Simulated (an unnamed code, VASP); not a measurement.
# Cross-check of SnTe between VASP and the unnamed code, part 2 of 2

One calculation is typed for both programs; each brings its own data sets. How far apart do they land? The cell is taken from a series of runs on this material, whose earlier steps may have relaxed, scaled, displaced or heated it; both programs get it as it stands.

VASP 6.6.1 and the unnamed code.

So far: The structure; VASP: zone-centre phonons, LDA.

## (3) the unnamed code: zone-centre phonons, LDA

Level of this step: the unnamed code beside VASP: Kohn-Sham DFT, plane waves, LDA (unnamed code).

The unnamed code runs on its PAW soft_1 files.

The same cell, functional (in two slightly different forms), mesh and smearing now go to the unnamed code, which takes its cutoff from its data sets.

File input.yaml:

```yaml
crystal:
  lattice:
    - [0.0249102077, 3.1241134726, 3.1176147001]
    - [3.1241134726, 0.0249102077, 3.1176147001]
    - [3.1490236803, 3.1490236803, 0.0]
  atoms:
    - { symbol: Sn, position: [0.0, 0.0, 0.0] }
    - { symbol: Te, position: [0.5, 0.5, 0.5] }
kpoints:
  mp_grid: { grid: [12, 12, 12] }
hamiltonian:
  xc: lda
  pseudopotentials: { kind: paw, paw: { folder: soft_1 }, xc_functional: pbe }
scf:
  occupations: { method: gaussian, width: 0.01 }
output:
  eigenvalues: true
phonons:
  method: dfpt
```

Run with:

```
dft run input.yaml --threads 4 --pin off --max-ram 10240MiB --backend cpu --events-out ev --progress --plain --runs-dir out
```

Numbers of over 12 decimals in the logs are rounded to 6 here.

The program printed:

```text
zone centre: on kpoints.mp_grid the ground state, and the responses unless they are solved on pairs of k-points, stand on 476 of the mesh's 1728 k-points, reduced under 4 symmetry operations, with k and −k counted as one. Each operation leaves every solved displacement unchanged or reverses it
Engine: dft, aarch64-unknown-linux-gnu
Pseudopotentials: kind: paw
Pseudopotential: Sn, paw, valence charge 14, recommended cutoff 420 eV (normal), soft_1/Sn.paw
Pseudopotential: Te, paw, valence charge 16, recommended cutoff 420 eV (normal), soft_1/Te.paw
Functional definition: SPW92
  exchange = slater_x
  correlation = pw_c
Crystal: 2 atoms, lattice volume = 60.852 Å³
Basis set: ecut = 420 eV, 1239 PW (Γ), exchange–correlation on 60×60×60 points (8 copies of the dense FFT grid, shifted against one another)
Bands: 19, of which v1, the nominal top of the filled ones, is band 15 counted from 1 (14 counted from 0)
Symmetry: 8 space group operations
k-points: 476 of 1728 (irreducible under 4 space group operations)
Non-local potential: Sn, projectors of the file, l = 0: 2, l = 1: 2, l = 2: 2, l = 3: 1
Non-local potential: Te, projectors of the file, l = 0: 2, l = 1: 2, l = 2: 2, l = 3: 1
PAW form: soft (Blöchl's): semilocal exchange-correlation on the pseudo side does not see the compensation charge
PAW frozen core: Sn, regenerated for the run's functional, and the local potential with it (the file was generated under x = pbe(κ = 0.804, μ = 0.219515), c = pbe(β = 0.066725))
PAW frozen core: Te, regenerated for the run's functional, and the local potential with it (the file was generated under x = pbe(κ = 0.804, μ = 0.219515), c = pbe(β = 0.066725))
PAW one-centre angular grid: Sn, 590 points (default); XC on 64 Gauss nodes
PAW one-centre angular grid: Te, 590 points (default); XC on 64 Gauss nodes
Initial density: superposition of atomic densities (chi_scale 0.1, normalization cell, long waves kept (reshape's long-wave potential 0.00 eV rms))
Initial wavefunctions: pseudopotential atomic-orbital guess
Functional: x = slater, c = lda
SCF iter   1: F=—  HF=-12707.423486 eV  |F-HF|=—  |Δ(HF+E_count)|=         —  Δρ=1.07e-2  dr2=7.41e-2  ethr=3.10e-3  ⟨swp⟩=7.7  Hψ=54974  notcnv=0
preconditioner: auto → none  [insulator: Δε(μ)=0.095 eV  Ē_g=8.824 eV  σ=0.010 eV  W_gap=1.00  n_scr=14 (ndim 8)  ℏωp=15.1 eV  f_vac=0.000  D(μ)=0.00/eV (n_scr^D=0)  ε∞_Penn≈3.9]
SCF iter   2: F=—  HF=-12707.411125 eV  |F-HF|=—  |Δ(HF+E_count)|=   1.24e-2  Δρ=5.06e-3  dr2=1.77e-2  ethr=2.47e-4  ⟨swp⟩=2.1  Hψ=15148  notcnv=0
SCF iter   3: F=—  HF=-12707.409328 eV  |F-HF|=—  |Δ(HF+E_count)|=   1.80e-3  Δρ=3.59e-4  dr2=5.43e-5  ethr=5.89e-5  ⟨swp⟩=2.8  Hψ=13246  notcnv=0
SCF iter   4: F=—  HF=-12707.409348 eV  |F-HF|=—  |Δ(HF+E_count)|=   2.01e-5  Δρ=1.11e-4  dr2=2.94e-6  ethr=1.81e-7  ⟨swp⟩=2.1  Hψ=17264  notcnv=0
SCF iter   5: F=—  HF=-12707.409350 eV  |F-HF|=—  |Δ(HF+E_count)|=   2.12e-6  Δρ=3.33e-5  dr2=5.88e-7  ethr=9.79e-9  ⟨swp⟩=2.0  Hψ=13804  notcnv=0
SCF iter   6: F=—  HF=-12707.409350 eV  |F-HF|=—  |Δ(HF+E_count)|=   3.62e-7  Δρ=4.11e-6  dr2=5.60e-9  ethr=1.96e-9  ⟨swp⟩=2.0  Hψ=13778  notcnv=0
SCF iter   7: F=—  HF=-12707.409350 eV  |F-HF|=—  |Δ(HF+E_count)|=   2.63e-9  Δρ=5.74e-7  dr2=1.52e-10  ethr=1.87e-11  ⟨swp⟩=2.2  Hψ=16690  notcnv=0
SCF iter   8: F=-12707.409350 eV  HF=-12707.409350 eV  |F-HF|=9.09e-12  |Δ(HF+E_count)|=  4.00e-11  Δρ=7.68e-8  dr2=4.13e-12  ethr=1.00e-12  ⟨swp⟩=7.6  Hψ=50176  notcnv=0
SCF 1 converged in 8 iterations: F = -12707.409350 eV  dr2 = 4.13e-12
  greatest PAW one-centre occupation: 0.999 electrons in one spin orbital (limit 2), on the Te atom at site 1 (counted from 0), in its partial waves of l = 2
DFPT response loops at Γ: preconditioner auto → Resta (q_TF=auto, 2.425 Å⁻¹)  ε∞=24.5 (no band partly filled); β = 1.00, the filter's whole step (`scf.mixing.beta` (0.50) is not read by the response loops at its default; to damp them type it under 1.00, their step now; it binds the ground state too); Broyden in place of MSR1
SCF converged after 8 iterations
Free energy (F): -12707.409350 eV
Harris-Foulkes:  -12707.409350 eV  (|F-HF|=9.09e-12)
Internal energy: -12707.409350 eV  (E = F + TS)
E sigma→0 (E₀):  -12707.409350 eV
Fermi energy:    9.808981 eV
--- Per-component energies (eV) ---
  E_band       = -349.912335
  E_kinetic    = 341.768298
  E_local      = -2650.160432  (includes V_loc(G=0)·N_el)
  E_nonlocal   = 221.387407
  E_hartree    = 1321.826388
  E_xc         = -247.602881
  E_vxc        = -184.324089  (∫ρ·V_xc dr)
  E_paw        = -8743.054903  (= ΣΔE_a)
  E_vpaw       = -722.236659  (= ΣTr[D̂ρ^β])
  E_aug_tail   = 0.000349  (compensation charges beyond the density's cutoff)
  E_ewald      = -2952.677109
  E_core_change = 1.103533  (= ΣΔE_core)
  E_smearing   = -0.000000  (= −TS)
  E_closure    = 0.000000  (closes the sum)
  Σ components = -12707.409350   (vs F -12707.409350, Δ=0.00e0)
--- Band table (eV; the first three rows and the last of 476) ---
  k-point 0: bands = [... 11 lower, 5.0502, 7.5320, 7.5835, 7.6853, 13.1000, 13.1488, 13.1743, 14.4723]
  k-point 1: bands = [... 11 lower, 4.6718, 7.5782, 7.6941, 7.8330, 12.7692, 12.8184, 12.8290, 14.4558]
  k-point 2: bands = [... 11 lower, 3.8623, 7.6216, 7.7247, 8.3576, 12.0792, 12.1073, 12.1487, 14.5112]
  k-point 475: bands = [... 11 lower, 3.1758, 4.0370, 5.8531, 6.0228, 11.8877, 14.7430, 14.8042, 16.3128]
--- Phonons (Γ-DFPT): 4 representative perturbations + reference, on 476 of 1728 k-points (Σ response iterations 12) ---
  k mesh reduced under 4 symmetry operations, with k and −k counted as one. Each operation leaves every solved displacement unchanged or reverses it
  ASR residual: 9.588e-5 → 0.000e0 eV/Å²; symmetrization residual: 5.519e-6 eV/Å²
  ASR residual per site (eV/Å²): 9.59e-5 6.34e-6
  Γ frequencies (cm⁻¹): 0.00 0.00 0.00 12.89 27.71 30.86
  non-analytic LO–TO correction: not included (Born effective charges unavailable; polar crystals: no LO–TO splitting at Γ)
```

Elapsed: 64 s, on 4 threads of Arm Neoverse V1, shared host; peak memory 1.6 GiB.

In the SCF lines HF is the Harris–Foulkes energy and dr2 the Hartree energy of the density residual, in eV; the loop may stop once dr2 is under the threshold and the program's other checks hold. Hψ counts applications of the Hamiltonian.

## (4) Differences

Known differences besides the potentials themselves: the data sets hold 30 valence electrons in the unnamed code (on its PAW soft_1 files) and 20 in VASP; the cutoff is 420 eV in the unnamed code and 500 eV in VASP; VASP's log shows a relativistic correction to its local exchange, the unnamed code's none. Total energies have different zeros and are not compared.

Both answers:

```csv
quantity,unnamed code,VASP,difference
optical mode 1 (cm⁻¹),12.9,22.1,-9.2
optical mode 2 (cm⁻¹),27.7,32.8,-5.1
optical mode 3 (cm⁻¹),30.9,35.3,-4.5
```

Modes are paired by rising frequency, not by their patterns, so a pair may set unlike modes beside each other; they are those without the splitting of longitudinal modes.

## (5) Other set-ups

Further runs change the set-up of one program: the unnamed code's method, potentials or start, or VASP's data sets, cutoff or form of LDA. The table gives the unnamed code less VASP for each quantity, since a change that brings one quantity closer may part another.

```csv
run,optical mode 1 (cm⁻¹),optical mode 2 (cm⁻¹),optical mode 3 (cm⁻¹)
as above,-9.2,-5.1,-4.5
VASP with the data sets Sn_sv_GW and Te and a cutoff of 600 eV,0.34,-3.5,-2.2
```

## (6) Results

- r.m.s. difference of the optical zone-centre modes, each program's sorted by frequency (zone-centre phonons, LDA): 6.6 cm⁻¹

**Reading.** The r.m.s. difference of the optical zone-centre modes, each program's sorted by frequency is 6.6 cm⁻¹ (zone-centre phonons, LDA). The data sets hold unlike numbers of valence electrons (30 in the unnamed code and 20 in VASP), so part of the differences may come from the potentials. Zone-centre phonons, LDA, VASP with the data sets Sn_sv_GW and Te and a cutoff of 600 eV: the difference in optical mode 1 goes from -9.2 to 0.34 cm⁻¹; the difference in optical mode 2 goes from -5.1 to -3.5 cm⁻¹; the difference in optical mode 3 goes from -4.5 to -2.2 cm⁻¹. How closely two codes agree says nothing of how well the functional describes the real material.

[Lines on the potential files, build, host, timing and source positions are cut from VASP's logs without a mark.]

[Logs are printed without paths, hosts, clocks, repeated set-up lines and the standing remarks that a program may print on its own settings, such as how far it seeks lower states.]

[Hosts, paths, dates, database ids (printed as entryN), source tags and the programs' standing remarks are cut or masked in the printed files.]

[VASP runs that did not converge can be left out without a line of their own.]
